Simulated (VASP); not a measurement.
# Ca3P2 (P4/mmm) in VASP: further runs

Ca3P2 is run at these levels: PBEsol; tasks: single point.

All numbers are computed with VASP 6.6.1; they aren't measurements. Logs are shortened: lines on timing, memory, paths and dates and some standing lists are left out, and cuts for length are marked.

**1. The cell of the first run**

The structure is tetragonal, space group P4/mmm (No. 123). Conventional cell: a = 5.310 Å, b = 5.310 Å, c = 5.151 Å, α = 90.00°, β = 90.00°, γ = 90.00°. Ca (site symmetry 4/mmm) has 2 P at 2.58 Å within 3.4 Å. Within 3.5 Å of Ca (site symmetry mmm) lie 2 P at 2.65 Å. P (site symmetry 4/mmm) has 12 Ca at 3.70 to 3.75 Å and 8 P at 4.55 Å within 4.9 Å. Within 3.4 Å of P (site symmetry 4/mmm) lie 6 Ca at 2.58 to 2.65 Å.

**2. Single point, PBEsol (strain -0.0300 x Voigt [1, 0, 0, 0, 0, 0])**

INCAR reads:

```
SYSTEM = Ca3P2
ALGO = Normal
EDIFF = 1E-7
ENCUT = 520
GGA = PS
ISIF = 2
ISMEAR = 0
LASPH = .TRUE.
LCHARG = .TRUE.
LELF = .TRUE.
LREAL = .FALSE.
LVHAR = .TRUE.
LWAVE = .FALSE.
NBANDS = 28
NELM = 60
PREC = Accurate
SIGMA = 0.03
```

KPOINTS reads:

```
k-points
0
G
  6 6 6
  0 0 0
```

POSCAR reads:

```
Ca3P2
1.0
    5.1507000000      0.0000000000      0.0000000000
    0.0000000000      5.3100000000      0.0000000000
    0.0000000000      0.0000000000      5.3100000000
Ca P
3 2
Direct
    0.0000000000      0.5000000000      0.5000000000
    0.5000000000      0.0000000000      0.5000000000
    0.5000000000      0.5000000000      0.0000000000
    0.0000000000      0.0000000000      0.0000000000
    0.5000000000      0.5000000000      0.5000000000
```

Potentials or basis: VASP PAW PBE potentials, release 64 (Ca_sv, P).

Command:

```bash
$ cat potpaw_PBE.64/Ca_sv/POTCAR potpaw_PBE.64/P/POTCAR > POTCAR
$ mpirun -np 1 vasp_std > vasp.out
```

OUTCAR:

```text
SYSTEM = Ca3P2
   EDIFF = 1E-7
   ENCUT = 520
   GGA = PS
   ISIF = 2
   ISMEAR = 0
   LASPH = .TRUE.
   LREAL = .FALSE.
   NELM = 60
   PREC = Accurate

 ion  position               nearest neighbor table
   1  0.000  0.500  0.500-   5 2.58   5 2.58
   2  0.500  0.000  0.500-   5 2.65   5 2.65
   3  0.500  0.500  0.000-   5 2.65   5 2.65
   4  0.000  0.000  0.000-
   5  0.500  0.500  0.500-   1 2.58   1 2.58   3 2.65   3 2.65   2 2.65   2 2.65

  LATTYP: Found a simple tetragonal cell.
 ALAT       =     5.3100000000
 C/A-ratio  =     0.9700000000

  Lattice vectors:

 A1 = (   0.0000000000,   5.3100000000,   0.0000000000)
 A2 = (   0.0000000000,   0.0000000000,   5.3100000000)
 A3 = (   5.1507000000,   0.0000000000,   0.0000000000)

Analysis of symmetry for initial positions (statically):
=====================================================================
 Subroutine PRICEL returns:
 Original cell was already a primitive cell.

 Routine SETGRP: Setting up the symmetry group for a
 simple tetragonal supercell.

 Subroutine GETGRP returns: Found 16 space group operations
 (whereof 16 operations were pure point group operations)
 out of a pool of 16 trial point group operations.

The static configuration has the point symmetry D_4h.

Analysis of symmetry for dynamics (positions and initial velocities):
=====================================================================
 Subroutine PRICEL returns:
 Original cell was already a primitive cell.

 Routine SETGRP: Setting up the symmetry group for a
 simple tetragonal supercell.

 Subroutine GETGRP returns: Found 16 space group operations
 (whereof 16 operations were pure point group operations)
 out of a pool of 16 trial point group operations.

The dynamic configuration has the point symmetry D_4h.

 Subroutine INISYM returns: Found 16 space group operations
 (whereof 16 operations are pure point group operations),
 and found     1 'primitive' translations

----------------------------------------------------------------------------------------

                                     Primitive cell

  volume of cell :     145.2297

[... 90 lines left out ...]
   LSORBIT =      F    spin-orbit coupling
   LASPH  =      T    aspherical Exc in radial PAW
   ENCUT  =  520.0 eV  38.22 Ry    6.18 a.u.   9.58  9.87  9.87*2*pi/ulx,y,z
   NELM   =     60;   NELMIN=  2; NELMDL= -5     # of ELM steps
   EDIFF  = 0.1E-06   stopping-criterion for ELM
   LREAL  =      F    real-space projection
   EDIFFG = 0.1E-05   stopping-criterion for IOM
   NSW    =      0    number of steps for IOM
   IBRION =     -1    ionic relax: 0-MD 1-quasi-New 2-CG
   NFREE  =      0    steps in history (QN), initial steepest desc. (CG)
   ISIF   =      2    stress and relaxation
   ISYM   =      2    0-nonsym 1-usesym 2-fastsym
   POTIM  = 0.5000    time-step for ionic-motion
   TEBEG  =    0.0;   TEEND  =   0.0 temperature during run
   PSTRESS=    0.0 pullay stress
   NELECT =      40.0000    total number of electrons
   NUPDOWN=      -1.0000    fix difference up-down
   EMIN   =  10.00;   EMAX   =-10.00  energy-range for DOS
   EFERMI =   0.00;   METHOD = LEGACY
   ISMEAR =     0;   SIGMA  =   0.03  broadening in eV -4-tet -1-fermi 0-gaus
   EFERMI_NEDOS =   21; number of points for ismear=-14 and -15
   IALGO  =     38    algorithm
   IMIX   =      4    mixing-type and parameters
     AMIX     =   0.40;   BMIX     =  1.00
     AMIX_MAG =   1.60;   BMIX_MAG =  1.00
  volume/ion in A,a.u.               =      29.05       196.01
  Fermi-wavevector in a.u.,A,eV,Ry     =   1.065147  2.012837 15.436341  1.134539
  Thomas-Fermi vector in A             =   2.200689
   LORBIT       =      0    0 simple, 1 ext, 2 COOP (PROOUT), +10 PAW based schemes
   GGA     = PS    functional components
   LHFCALC =     F    Hartree Fock is set to
   AEXX    =    0.0000 exact exchange contribution
   IVDW    =     0    specifies the selected vdW correction
   LEPSILON=     F    determine dielectric tensor
   LRPA    =     F    only Hartree local field effects (RPA)
 non-spin polarized calculation
 Gauss-broadening in eV      SIGMA  =   0.03
  energy-cutoff  :      520.00
  volume of cell :      145.23
 maximum number of plane-waves:      3932
 NGX is ok and might be reduce to    40
   NGX = 19   NGY = 19   NGZ = 19

 number of electron      39.9999996 magnetization

 Free energy of the ion-electron system (eV)
  ---------------------------------------------------
  ext. energy  EPLUGINS =         0.00000000
  ---------------------------------------------------
  free energy    TOTEN  =       -21.55038426 eV

  energy without entropy =      -21.55038426  energy(sigma->0) =      -21.55038426

 E-fermi :   2.9461     XC(G=0):  -8.6414

 val. band max:        2.8028270037   @ k =   0.0000   0.0000   0.0000
 cond. band min:       3.0832882241   @ k =   0.0000   0.0000   0.0000
 fundamental gap:      0.2804612204
 Fermi energy:         2.9460736293

 k-point     1 :       0.0000    0.0000    0.0000
  band No.  band energies     occupation
      1     -38.0989      2.00000
      2     -38.0787      2.00000
      3     -37.9526      2.00000
      4     -19.2863      2.00000
      5     -19.2834      2.00000
      6     -19.2834      2.00000
[... 733 lines left out ...]
     27       6.1737      0.00000
     28       6.3377      0.00000

 [... further k-points ...]

------------------------ aborting loop because EDIFF is reached ----------------------------------------

  FORCE on cell =-STRESS in cart. coord.  units (eV):
  Direction    XX          YY          ZZ          XY          YZ          ZX
  --------------------------------------------------------------------------------------
  -------------------------------------------------------------------------------------
  Total        2.0419401     -1.2026554     -1.2026554      0.0000000      0.0000000      0.0000000
  in kB       22.5267368    -13.2677262    -13.2677262      0.0000000      0.0000000      0.0000000
  external PRESSURE =      -1.3362385 kB  Pullay stress =       0.0000000 kB

 VOLUME and BASIS-vectors are now :
 -----------------------------------------------------------------------------
  energy-cutoff  :      520.00
  volume of cell :      145.23
      direct lattice vectors                 reciprocal lattice vectors
     5.150700000  0.000000000  0.000000000     0.194148368  0.000000000  0.000000000
     0.000000000  5.310000000  0.000000000     0.000000000  0.188323917  0.000000000
     0.000000000  0.000000000  5.310000000     0.000000000  0.000000000  0.188323917

 POSITION                                       TOTAL-FORCE (eV/Angst)
 -----------------------------------------------------------------------------------
      0.00000      2.65500      2.65500         0.000000      0.000000      0.000000
      2.57535      0.00000      2.65500         0.000000      0.000000      0.000000
      2.57535      2.65500      0.00000         0.000000      0.000000      0.000000
      0.00000      0.00000      0.00000         0.000000      0.000000      0.000000
      2.57535      2.65500      2.65500         0.000000      0.000000      0.000000
 -----------------------------------------------------------------------------------
    total drift:                                0.000000     -0.000000     -0.000000

  FREE ENERGIE OF THE ION-ELECTRON SYSTEM (eV)
  ---------------------------------------------------
  free  energy   TOTEN  =       -21.5503842633 eV

  energy  without entropy=      -21.5503842633  energy(sigma->0) =      -21.55038426
```

Run time: 4.7 min. Hardware: 1 thread of Oxide Virtual Turin-like, shared host; peak memory 0.28 GiB.

Results:

* Free energy: -21.5504 eV
* Pressure: -0.1 GPa
* Band gap on the k mesh: 0.28 eV

Stress tensor (GPa, compression positive):
```
 2.25  0.00  0.00
 0.00 -1.33  0.00
 0.00  0.00 -1.33
```

Levels at points of the mesh, in eV from the valence-band top:
```
           k point  band 18  band 19  band 20  band 21  band 22  band 23
(0.00, 0.00, 0.00)    -0.08    -0.08     0.00     0.28     0.79     0.95
(0.50, 0.00, 0.00)    -1.79    -0.91    -0.91     1.32     1.48     1.76
(0.00, 0.50, 0.00)    -1.55    -0.92    -0.80     1.25     1.57     1.82
(0.50, 0.50, 0.00)    -1.19    -1.19    -0.87     1.81     1.86     1.98
(0.00, 0.50, 0.50)    -1.16    -1.16    -0.78     1.88     1.88     2.09
(0.50, 0.50, 0.50)    -1.42    -1.41    -1.41     2.06     2.26     2.26
```

Caveat: the cell differs from its parent crystal (strain -0.0300 x Voigt [1, 0, 0, 0, 0, 0]); semilocal functionals underestimate gaps, and a narrow one can read as zero; the PAW data sets were made with another functional, which shifts forces and pressure a little. A k mesh can miss the band edges.

**3. Single point, PBEsol (strain -0.0100 x Voigt [1, 0, 0, 0, 0, 0])**

INCAR reads:

```
SYSTEM = Ca3P2
PREC = Accurate
ENCUT = 520
EDIFF = 1E-7
ISMEAR = 0
SIGMA = 0.03
LREAL = .False.
LASPH = .True.
NELM = 100
ALGO = Normal
ISIF = 2
LWAVE = .False.
LCHARG = .True.
GGA = PS
LELF = .True.
LVHAR = .True.
NBANDS = 28
```

KPOINTS reads:

```
Automatic mesh
0
Gamma
  6 6 6
  0 0 0
```

Edit POSCAR of step 2 so:

```diff
@@ -2,3 +2,3 @@
 1.0
-    5.1507000000      0.0000000000      0.0000000000
+    5.2569000000      0.0000000000      0.0000000000
     0.0000000000      5.3100000000      0.0000000000
```

Potentials or basis: VASP PAW PBE potentials, release 64 (Ca_sv, P).

Command:

```bash
$ cat potpaw_PBE.64/Ca_sv/POTCAR potpaw_PBE.64/P/POTCAR > POTCAR
$ mpirun -np 1 vasp_std > vasp.out
```

Run time: 4.3 min. Hardware: 1 thread of Oxide Virtual Turin-like, shared host; peak memory 0.27 GiB.

The run converged. Its results:

```
Free energy            : -21.5687 eV
Pressure               : -1.0 GPa
Band gap on the k mesh : 0.29 eV
```

Stress tensor (GPa, compression positive):
```
-0.29  0.00  0.00
 0.00 -1.37  0.00
 0.00  0.00 -1.37
```

Levels at points of the mesh, in eV from the valence-band top:
```csv
k point,band 17,band 18,band 19,band 20,band 21,band 22,band 23,band 24
"(0.00, 0.00, 0.00)",-1.63,-0.03,-0.03,0.00,0.29,0.90,0.95,1.05
"(0.50, 0.00, 0.00)",-1.69,-1.69,-0.81,-0.81,1.35,1.55,1.81,2.57
"(0.00, 0.50, 0.00)",-1.68,-1.62,-0.81,-0.78,1.32,1.59,1.82,2.57
"(0.50, 0.50, 0.00)",-1.89,-1.11,-1.11,-0.77,1.87,1.89,2.00,2.22
"(0.00, 0.50, 0.50)",-1.82,-1.10,-1.10,-0.74,1.90,1.90,2.03,2.19
"(0.50, 0.50, 0.50)",-3.23,-1.34,-1.34,-1.34,2.18,2.25,2.25,2.54
```

Caveat: the cell differs from its parent crystal (strain -0.0100 x Voigt [1, 0, 0, 0, 0, 0]); semilocal functionals underestimate gaps, and a narrow one can read as zero; the PAW data sets were made with another functional, which shifts forces and pressure a little.

**4. Single point, PBEsol (strain +0.0100 x Voigt [1, 0, 0, 0, 0, 0])**

INCAR reads:

```
SYSTEM = Ca3P2
PREC     = Accurate       ! precision mode
ENCUT    = 520            ! plane-wave cutoff, eV
EDIFF    = 1E-7           ! SCF threshold, eV
ISMEAR   = 0              ! smearing method
SIGMA    = 0.03           ! smearing width, eV
LREAL    = .FALSE.        ! projectors in reciprocal space
LASPH    = .TRUE.         ! aspherical terms in the spheres
NELM     = 80             ! most SCF steps
ALGO     = Normal         ! electronic algorithm
ISIF     = 2              ! what is computed and relaxed
LWAVE    = .FALSE.        ! write WAVECAR
LCHARG   = .FALSE.        ! write CHGCAR
GGA      = PS             ! functional
NBANDS   = 28             ! bands
```

KPOINTS reads:

```
Automatic mesh
0
G
  6 6 6
  0 0 0
```

Edit POSCAR of step 3 so:

```diff
@@ -2,3 +2,3 @@
 1.0
-    5.2569000000      0.0000000000      0.0000000000
+    5.3631000000      0.0000000000      0.0000000000
     0.0000000000      5.3100000000      0.0000000000
```

Potentials or basis: VASP PAW PBE potentials, release 64 (Ca_sv, P).

Command:

```bash
$ cat potpaw_PBE.64/Ca_sv/POTCAR potpaw_PBE.64/P/POTCAR > POTCAR
$ mpirun -np 1 vasp_std > vasp.out
```

OUTCAR:

```text
SYSTEM = Ca3P2
   PREC = Accurate
   ENCUT = 520
   EDIFF = 1E-7
   ISMEAR = 0
   LREAL = .FALSE.
   LASPH = .TRUE.
   NELM = 80
   ISIF = 2
   GGA = PS

 ion  position               nearest neighbor table
   1  0.000  0.500  0.500-   5 2.68   5 2.68
   2  0.500  0.000  0.500-   5 2.65   5 2.65
   3  0.500  0.500  0.000-   5 2.65   5 2.65
   4  0.000  0.000  0.000-
   5  0.500  0.500  0.500-   2 2.65   3 2.65   3 2.65   2 2.65   1 2.68   1 2.68

  LATTYP: Found a simple tetragonal cell.
 ALAT       =     5.3100000000
 C/A-ratio  =     1.0100000000

  Lattice vectors:

 A1 = (   0.0000000000,   5.3100000000,   0.0000000000)
 A2 = (   0.0000000000,   0.0000000000,   5.3100000000)
 A3 = (   5.3631000000,   0.0000000000,   0.0000000000)

Analysis of symmetry for initial positions (statically):
=====================================================================
 Subroutine PRICEL returns:
 Original cell was already a primitive cell.

 Routine SETGRP: Setting up the symmetry group for a
 simple tetragonal supercell.

 Subroutine GETGRP returns: Found 16 space group operations
 (whereof 16 operations were pure point group operations)
 out of a pool of 16 trial point group operations.

The static configuration has the point symmetry D_4h.

Analysis of symmetry for dynamics (positions and initial velocities):
=====================================================================
 Subroutine PRICEL returns:
 Original cell was already a primitive cell.

 Routine SETGRP: Setting up the symmetry group for a
 simple tetragonal supercell.

 Subroutine GETGRP returns: Found 16 space group operations
 (whereof 16 operations were pure point group operations)
 out of a pool of 16 trial point group operations.

The dynamic configuration has the point symmetry D_4h.

 Subroutine INISYM returns: Found 16 space group operations
[... 120 lines left out ...]
   IALGO  =     38    algorithm
   IMIX   =      4    mixing-type and parameters
     AMIX     =   0.40;   BMIX     =  1.00
     AMIX_MAG =   1.60;   BMIX_MAG =  1.00
  volume/ion in A,a.u.               =      30.24       204.09
  Fermi-wavevector in a.u.,A,eV,Ry     =   1.050896  1.985906 15.026042  1.104383
  Thomas-Fermi vector in A             =   2.185918
   LORBIT       =      0    0 simple, 1 ext, 2 COOP (PROOUT), +10 PAW based schemes
   GGA     = PS    functional components
   LHFCALC =     F    Hartree Fock is set to
   AEXX    =    0.0000 exact exchange contribution
   IVDW    =     0    specifies the selected vdW correction
   LEPSILON=     F    determine dielectric tensor
   LRPA    =     F    only Hartree local field effects (RPA)
 non-spin polarized calculation
 Gauss-broadening in eV      SIGMA  =   0.03
  energy-cutoff  :      520.00
  volume of cell :      151.22
 maximum number of plane-waves:      4100
 NGX is ok and might be reduce to    40
   NGX = 19   NGY = 19   NGZ = 19

 number of electron      39.9999981 magnetization

 Free energy of the ion-electron system (eV)
  ---------------------------------------------------
  ext. energy  EPLUGINS =         0.00000000
  ---------------------------------------------------
  free energy    TOTEN  =       -21.54371371 eV

  energy without entropy =      -21.54371371  energy(sigma->0) =      -21.54371371

 E-fermi :   2.6542     XC(G=0):  -8.4928

 val. band max:        2.5295693482   @ k =   0.0000   0.0000   0.0000
 cond. band min:       2.7812173458   @ k =   0.0000   0.0000   0.0000
 fundamental gap:      0.2516479976
 Fermi energy:         2.6542438357

 k-point     1 :       0.0000    0.0000    0.0000
  band No.  band energies     occupation
      1     -38.4224      2.00000
      2     -38.3809      2.00000
      3     -38.3665      2.00000
      4     -19.5950      2.00000
      5     -19.5950      2.00000
      6     -19.5906      2.00000
[... 733 lines left out ...]
     27       5.9646      0.00000
     28       5.9724      0.00000

 [... further k-points ...]

------------------------ aborting loop because EDIFF is reached ----------------------------------------

  FORCE on cell =-STRESS in cart. coord.  units (eV):
  Direction    XX          YY          ZZ          XY          YZ          ZX
  --------------------------------------------------------------------------------------
  -------------------------------------------------------------------------------------
  Total       -2.2544982     -1.3326942     -1.3326942     -0.0000000      0.0000000      0.0000000
  in kB      -23.8866659    -14.1200471    -14.1200471     -0.0000000      0.0000000      0.0000000
  external PRESSURE =     -17.3755867 kB  Pullay stress =       0.0000000 kB

 VOLUME and BASIS-vectors are now :
 -----------------------------------------------------------------------------
  energy-cutoff  :      520.00
  volume of cell :      151.22
      direct lattice vectors                 reciprocal lattice vectors
     5.363100000  0.000000000  0.000000000     0.186459324  0.000000000  0.000000000
     0.000000000  5.310000000  0.000000000     0.000000000  0.188323917  0.000000000
     0.000000000  0.000000000  5.310000000     0.000000000  0.000000000  0.188323917

 POSITION                                       TOTAL-FORCE (eV/Angst)
 -----------------------------------------------------------------------------------
      0.00000      2.65500      2.65500         0.000000      0.000000      0.000000
      2.68155      0.00000      2.65500         0.000000      0.000000      0.000000
      2.68155      2.65500      0.00000         0.000000      0.000000      0.000000
      0.00000      0.00000      0.00000         0.000000      0.000000      0.000000
      2.68155      2.65500      2.65500         0.000000      0.000000      0.000000
 -----------------------------------------------------------------------------------
    total drift:                                0.000000     -0.000000     -0.000000

  FREE ENERGIE OF THE ION-ELECTRON SYSTEM (eV)
  ---------------------------------------------------
  free  energy   TOTEN  =       -21.5437137105 eV

  energy  without entropy=      -21.5437137105  energy(sigma->0) =      -21.54371371
```

OSZICAR:

```text
N       E                     dE             d eps       ncg     rms          rms(c)
DAV:   1     0.347504791576E+03    0.34750E+03   -0.19082E+04  2248   0.129E+03
DAV:   2     0.127095770054E-01   -0.34749E+03   -0.34152E+03  2496   0.371E+02
DAV:   3    -0.212936548110E+02   -0.21306E+02   -0.21110E+02  3584   0.726E+01
DAV:   4    -0.230253792634E+02   -0.17317E+01   -0.17262E+01  3752   0.179E+01
DAV:   5    -0.230873187125E+02   -0.61939E-01   -0.61927E-01  3356   0.300E+00    0.782E+00
DAV:   6    -0.217117441028E+02    0.13756E+01   -0.32863E+00  2536   0.558E+00    0.466E+00
DAV:   7    -0.215397181378E+02    0.17203E+00   -0.12470E+00  2880   0.397E+00    0.189E+00
DAV:   8    -0.215425510843E+02   -0.28329E-02   -0.27449E-01  3320   0.191E+00    0.363E-01
DAV:   9    -0.215430351858E+02   -0.48410E-03   -0.17516E-02  3176   0.550E-01    0.194E-01
DAV:  10    -0.215436547472E+02   -0.61956E-03   -0.19236E-03  3476   0.187E-01    0.694E-02
DAV:  11    -0.215437191237E+02   -0.64377E-04   -0.23563E-04  3024   0.788E-02    0.192E-02
DAV:  12    -0.215437142615E+02    0.48623E-05   -0.47937E-05  3144   0.394E-02    0.621E-03
DAV:  13    -0.215437142401E+02    0.21403E-07   -0.37497E-06  3480   0.907E-03    0.421E-03
DAV:  14    -0.215437137936E+02    0.44643E-06   -0.21226E-06  2808   0.778E-03    0.231E-03
DAV:  15    -0.215437137105E+02    0.83140E-07   -0.49559E-07  2240   0.236E-03
   1 F= -.21543714E+02 E0= -.21543714E+02  d E =-.625268E-11
```

Wall time 4.8 min (1 thread of Oxide Virtual Turin-like, shared host); peak memory 0.27 GiB.

Results:

| Item | Value |
| --- | --- |
| Free energy | -21.5437 eV |
| Pressure | -1.7 GPa |
| Band gap on the k mesh | 0.25 eV |

Stress tensor (GPa, compression positive):
```
-2.39  0.00  0.00
 0.00 -1.41  0.00
 0.00  0.00 -1.41
```

Caveat: the cell differs from its parent crystal (strain +0.0100 x Voigt [1, 0, 0, 0, 0, 0]); semilocal functionals underestimate gaps, and a narrow one can read as zero; the PAW data sets were made with another functional, which shifts forces and pressure a little.

[end of part 1 of 2]
